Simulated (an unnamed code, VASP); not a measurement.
# Cross-check of Ni (Nickel) between VASP and the unnamed code, part 2 of 2

Aim: how closely do two programs agree when they are given the same cell, functional and k mesh?

VASP 6.6.1 and the unnamed code.

So far: The structure; VASP: relaxation of cell and atoms, PBE.

## (3) the unnamed code: relaxation of cell and atoms, PBE

Level of this step: the unnamed code beside VASP: Kohn-Sham DFT, plane waves, PBE (unnamed code).

The unnamed code runs on its default PAW (the set named soft_2) files.

The same cell, functional, mesh and smearing now go to the unnamed code, which takes its cutoff from its data sets.

File input.yaml:

```yaml
crystal:
  lattice:
    - [0.0, 1.761935, 1.761935]
    - [1.761935, 0.0, 1.761935]
    - [1.761935, 1.761935, 0.0]
  atoms:
    - { symbol: Ni, position: [0.0, 0.0, 0.0], spin: 0.58 }
hamiltonian:
  xc: pbe
  pseudopotentials: { kind: paw }
magnetization:
  spin_polarized: true
kpoints:
  mp_grid: { grid: [11, 11, 11] }
scf:
  occupations: { method: fermi_dirac, width: 0.05 }
relax:
  f_tol: 0.01
  max_steps: 60
  cell: { stress_tol: 0.05 }
output:
  forces: true
  stress: true
  write_density: true
  write_potential: true
  elf: true
  volumetric_format: npy
```

The run is started by

```bash
dft run input.yaml --threads 4 --pin off --max-ram 9216MiB --backend cpu --events-out ev --progress --plain --runs-dir out
```

Numbers of over 12 decimals in the logs are rounded to 6 here.

What it wrote:

```text
Engine: dft, aarch64-unknown-linux-gnu
Pseudopotentials: kind: paw
Pseudopotential: Ni, paw, valence charge 18, recommended cutoff 420 eV (normal), Ni.paw
Functional definition: PBE
  parameter kappa = 0.804
  parameter beta = 0.066725
  exchange = pbe_x(kappa = kappa, mu = beta*pi^2/3)
  correlation = pbe_c(beta = beta)
Crystal: 1 atoms, lattice volume = 10.940 Å³
Basis set: ecut = 420 eV, 181 PW (Γ), exchange–correlation on 36×36×36 points (8 copies of the dense FFT grid, shifted against one another)
Bands: 14, of which v1, the nominal top of the filled ones, is band 9 counted from 1 (8 counted from 0)
Symmetry: 48 space group operations
Space group: Fm-3m (ITA 225), of the structure as read, at distance tolerance 2.2e-5 Å
Magnetic group: BNS 225.116 (UNI 1618), of the structure as read, at distance tolerance 2.2e-5 Å
k-points: 56 of 1331
Non-local potential: Ni, projectors of the file, l = 0: 3, l = 1: 2, l = 2: 3, l = 3: 1
PAW form: soft (Blöchl's): semilocal exchange-correlation on the pseudo side does not see the compensation charge
PAW one-centre angular grid: Ni, 590 points (default); XC on 64 Gauss nodes
Initial density: superposition of atomic densities (chi_scale 0.1, normalization cell)
Starting moments: Σ|m| = 0.58 μB on 1 of 1 site
Initial wavefunctions: pseudopotential atomic-orbital guess
Functional: x = pbe(κ = 0.804, μ = 0.219515), c = pbe(β = 0.066725)
SCF iter   1: F=—  HF=-5838.969776 eV  |F-HF|=—  |Δ(HF+E_count)|=         —  Δρ=7.47e-2 (↑2.39e-2 ↓7.47e-2)  dr2=6.38e-1  dr2_m=6.73e-2  M=0.631 μB ∫|m|=0.674 μB  β_m=0.30  ethr=3.10e-3  ⟨swp⟩=5.7  Hψ=8201  notcnv=0
Mixer restart at iter 1: flushing history
preconditioner: auto → none  [metal: Δε(μ)=0.006 eV  Ē_g=15.804 eV  σ=0.050 eV  W_gap=0.03  n_scr=0 (ndim 8)  ℏωp=35.5 eV  f_vac=0.000  D(μ)=1.52/eV (n_scr^D=14)]
SCF iter   2: F=—  HF=-5838.861796 eV  |F-HF|=—  |Δ(HF+E_count)|=   1.08e-1  Δρ=5.43e-2 (↑5.43e-2 ↓2.25e-2)  dr2=2.90e-1  dr2_m=3.12e-2  M=0.610 μB ∫|m|=0.666 μB  β_m=0.25  ethr=3.10e-3  ⟨swp⟩=2.5  Hψ=3261  notcnv=0  defer=38
SCF iter   3: F=—  HF=-5839.060516 eV  |F-HF|=—  |Δ(HF+E_count)|=         —  Δρ=3.52e-2 (↑3.52e-2 ↓1.60e-2)  dr2=2.61e-2  dr2_m=5.77e-2  M=0.657 μB ∫|m|=0.724 μB  β_m=0.25  ethr=1.61e-3  ⟨swp⟩=2.4  Hψ=2678  notcnv=0  defer=38
Mixer restart at iter 3: flushing history
SCF iter   4: F=—  HF=-5839.281284 eV  |F-HF|=—  |Δ(HF+E_count)|=   2.21e-1  Δρ=2.47e-2 (↑2.47e-2 ↓1.02e-2)  dr2=1.72e-2  dr2_m=2.58e-2  M=0.640 μB ∫|m|=0.713 μB  β_m=0.55  ethr=1.45e-4  ⟨swp⟩=2.5  Hψ=2710  notcnv=0  defer=38
SCF iter   5: F=—  HF=-5839.689180 eV  |F-HF|=—  |Δ(HF+E_count)|=   4.08e-1  Δρ=8.28e-3 (↑5.29e-3 ↓8.28e-3)  dr2=1.27e-2  dr2_m=4.89e-4  M=0.593 μB ∫|m|=0.684 μB  β_m=0.78  ethr=9.57e-5  ⟨swp⟩=2.5  Hψ=3270  notcnv=0  defer=38
SCF iter   6: F=—  HF=-5839.723442 eV  |F-HF|=—  |Δ(HF+E_count)|=   3.43e-2  Δρ=5.05e-3 (↑5.05e-3 ↓3.71e-3)  dr2=3.46e-3  dr2_m=9.70e-5  M=0.590 μB ∫|m|=0.685 μB  β_m=0.71  ethr=7.06e-5  ⟨swp⟩=2.6  Hψ=3440  notcnv=0  defer=41
SCF iter   7: F=—  HF=-5839.728015 eV  |F-HF|=—  |Δ(HF+E_count)|=   4.57e-3  Δρ=1.98e-3 (↑7.07e-4 ↓1.98e-3)  dr2=4.47e-4  dr2_m=4.37e-5  M=0.582 μB ∫|m|=0.678 μB  β_m=0.54  ethr=1.92e-5  ⟨swp⟩=2.8  Hψ=2766  notcnv=0  defer=41
SCF iter   8: F=—  HF=-5839.727872 eV  |F-HF|=—  |Δ(HF+E_count)|=   1.43e-4  Δρ=8.13e-4 (↑2.90e-4 ↓8.13e-4)  dr2=7.59e-5  dr2_m=7.85e-6  M=0.582 μB ∫|m|=0.678 μB  β_m=0.77  ethr=2.48e-6  ⟨swp⟩=1.0  Hψ=1568  notcnv=0  defer=41
SCF iter   9: F=—  HF=-5839.727943 eV  |F-HF|=—  |Δ(HF+E_count)|=   7.11e-5  Δρ=7.74e-5 (↑7.74e-5 ↓1.65e-5)  dr2=2.76e-7  dr2_m=1.92e-7  M=0.582 μB ∫|m|=0.678 μB  β_m=0.71  ethr=4.22e-7  ⟨swp⟩=2.1  Hψ=2065  notcnv=0  defer=41
SCF iter  10: F=—  HF=-5839.727943 eV  |F-HF|=—  |Δ(HF+E_count)|=   1.95e-7  Δρ=1.51e-5 (↑8.60e-6 ↓1.51e-5)  dr2=3.95e-8  dr2_m=1.52e-9  M=0.582 μB ∫|m|=0.678 μB  β_m=0.86  ethr=1.53e-9  ⟨swp⟩=2.3  Hψ=2402  notcnv=0  defer=41
SCF iter  11: F=-5839.727943 eV  HF=-5839.727943 eV  |F-HF|=6.28e-9  |Δ(HF+E_count)|=   6.84e-8  Δρ=7.79e-6 (↑3.25e-6 ↓7.79e-6)  dr2=7.19e-9  dr2_m=5.32e-10  M=0.582 μB ∫|m|=0.678 μB  ethr=2.20e-10  ⟨swp⟩=5.2  Hψ=7820  notcnv=0
SCF 1 converged in 11 iterations: F = -5839.727943 eV  dr2 = 7.19e-9
  greatest PAW one-centre occupation: 1.001 electrons in one spin orbital (limit 2), on the Ni atom at site 0 (counted from 0), in its partial waves of l = 1
relax step   1: F+E_penalty+E_count = -5839.72794339 eV  Δ(F+E_penalty+E_count) = +0.000e0 eV  max|allowed force component| = 0.000e0 eV/Å  Δτ_max = 0.0000 Å  P = -1.224 GPa  Ω = 10.940 Å³  (11 SCF iters, dr2 threshold 1.00e-7 eV, accepted)
[...]
relax step   2: F+E_penalty+E_count = -5839.72815080 eV  Δ(F+E_penalty+E_count) = -2.074e-4 eV  max|allowed force component| = 0.000e0 eV/Å  Δτ_max = 0.0000 Å  P = -0.619 GPa  Ω = 10.906 Å³  energy of the carried Pulay correction = +1.228e-5 eV  (7 SCF iters, dr2 threshold 1.00e-7 eV, accepted)
[...]
relax step   3: F+E_penalty+E_count = -5839.72822950 eV  Δ(F+E_penalty+E_count) = -7.869e-5 eV  max|allowed force component| = 0.000e0 eV/Å  Δτ_max = 0.0000 Å  P = +0.007 GPa  Ω = 10.871 Å³  energy of the carried Pulay correction = +2.478e-5 eV  (7 SCF iters, dr2 threshold 1.00e-7 eV, accepted)
[...]
relax step   4: F+E_penalty+E_count = -5839.72820590 eV  Δ(F+E_penalty+E_count) = +2.359e-5 eV  max|allowed force component| = 0.000e0 eV/Å  Δτ_max = 0.0000 Å  P = +0.009 GPa  Ω = 10.871 Å³  stress off target by 8.72e-3 GPa  SCF on the basis re-selected at this cell (its energy is not comparable with the rows above)  (7 SCF iters)
basis re-selected at this cell: Δ(F+E_penalty+E_count) = +2.359e-5 eV, ΔP = +0.002 GPa vs the last step (what re-selecting the basis moved, of the pressure what is left beyond the Pulay correction that the steps carried, after the strain that the cell walked since its last selection, with what the two solves' SCF thresholds leave and, on support functions, any second-order correction that the steps lacked; it is no measure of the basis error at this ecutwfc). This SCF's stress stands 8.72e-3 GPa from its target on what of the cell is left free (relax.cell.stress_tol is 5.00e-2 GPa) and its largest allowed force component is 0.00e0 eV/Å (relax.f_tol is 1.00e-2 eV/Å): [rest of the remark cut]
SCF converged after 7 iterations
Magnetization: 0.5810 μB (9.2905 up, 8.7095 down)
Absolute magnetization: 0.6770 μB (∫|ρ↑−ρ↓|, with the PAW one-centre terms)
Spin contamination: 0.0062 ħ² per cell (⟨S²⟩ above its minimum at these occupations)
Per-site moments (μB) at R_I (Å): [(0.621068, 1.025708)]
Free energy (F): -5839.728206 eV
Harris-Foulkes:  -5839.728206 eV  (|F-HF|=0.00e0)
Internal energy: -5839.714092 eV  (E = F + TS)
E sigma→0 (E₀):  -5839.721149 eV
Entropy (-TS):   -0.014114 eV (-14.114 meV/atom)
Fermi energy:    18.195976 eV
--- Per-component energies (eV) ---
  E_band       = -283.911506
  E_kinetic    = 282.161804
  E_local      = -3435.896349  (includes V_loc(G=0)·N_el)
  E_nonlocal   = 635.568009
  E_hartree    = 1434.356520
  E_xc         = -84.807988
  E_vxc        = -109.360542  (∫ρ·V_xc dr)
  E_paw        = -1629.663062  (= ΣΔE_a)
  E_vpaw       = -525.098082  (= ΣTr[D̂ρ^β])
  E_aug_tail   = 0.000579  (compensation charges beyond the density's cutoff)
  E_ewald      = -3041.433606
  E_smearing   = -0.014114  (= −TS)
  E_closure    = 0.000000  (closes the sum)
  Σ components = -5839.728206   (vs F -5839.728206, Δ=0.00e0)
--- Forces (eV/Å), atoms counted from 1 ---
  atom   1  Ni     0.00000000     0.00000000     0.00000000
  max |Σ_I F_I| component: 1.85e-32 eV/Å
--- Stress (GPa, compression-positive) ---
        0.008720      -0.000000       0.000000
        0.000000       0.008720       0.000000
       -0.000000      -0.000000       0.008720
  P = ⅓ Tr σ = 0.0087 GPa (0.087 kbar)
--- Band table (eV; the first three rows and the last of 112) ---
  k-point 0 ↑: bands = [... 5 lower, 15.7690, 15.7690, 15.7690, 16.9552, 16.9552, 41.7007, 45.6795, 45.6795, ... 1 higher]
  k-point 1 ↑: bands = [... 5 lower, 15.6873, 15.8388, 15.8388, 16.9273, 16.9273, 40.3453, 43.1620, 44.9561, ... 1 higher]
  k-point 2 ↑: bands = [... 5 lower, 15.5082, 15.9717, 15.9717, 16.9165, 16.9165, 35.9822, 42.3638, 43.9925, ... 1 higher]
  k-point 55 ↓: bands = [... 5 lower, 15.4409, 15.8984, 17.4330, 18.5159, 25.5314, 25.5717, 28.5662, 30.4821, ... 1 higher]
--- Relaxed structure (3 steps of the walk, 3 accepted, 1 SCFs on fresh bases) ---
  F+E_penalty+E_count = -5839.72820590 eV   max|allowed force component| = 0.000e0 eV/Å   (the final SCF, on the basis selected at the relaxed cell)
  cell:  # Å, volume = 10.8714 Å³
    - [0, 1.758267, 1.758267]
    - [1.758267, 0, 1.758267]
    - [1.758267, 1.758267, 0]
  atoms:
    - { symbol: Ni, position: [0.0, 0.0, 0.0] }
```

It took 2.3 s on 4 threads of Arm Neoverse V1, shared host; peak memory 0.28 GiB.

## (4) Differences

Known differences besides the potentials themselves: both relaxations stop at a tolerance, which leaves soft axes loose, and VASP keeps its plane-wave basis; the data sets hold 18 valence electrons in the unnamed code (default PAW (the set named soft_2) files) and 10 in VASP; the cutoff is 420 eV in the unnamed code and 520 eV in VASP; the unnamed code adds a Pulay correction to the stress that steers its cell, VASP none; site moments are counted in spheres of each program's own size. Total energies have different zeros and are not compared.

Compared:

```tsv
quantity	unnamed code	VASP	difference
volume (Å³)	10.87	10.87	+0.03 %
edge a after relaxation, in the typed setting (Å)	2.487	2.486	+0.01 %
total moment (μB)	0.58	0.58	0.00
moment on Ni1 (μB)	0.62	0.59	+0.03
```

The walks stopped with 0.01 GPa left in the unnamed code and 0.03 GPa in VASP; each walk ends within a tolerance, so the volume difference is uncertain by about these residues over the bulk modulus, most in soft cells.

## (5) What came out

```
difference in volume (relaxation of cell and atoms, PBE) : 0.030 %
```

In words: The difference in volume is 0.030 % (relaxation of cell and atoms, PBE), within the 1.2 % picked in this series as the mark of a large difference, as far as the stopping tolerances let one tell. How closely two codes agree says nothing of how well the functional describes the real material.

[Lines on the potential files, build, host, timing and source positions are cut from VASP's logs without a mark.]

[Logs are printed without paths, hosts, clocks, repeated set-up lines and the standing remarks that a program may print on its own settings, such as how far it seeks lower states.]

[Hosts, paths, dates, database ids (printed as entryN), source tags and the programs' standing remarks are cut or masked in the printed files.]
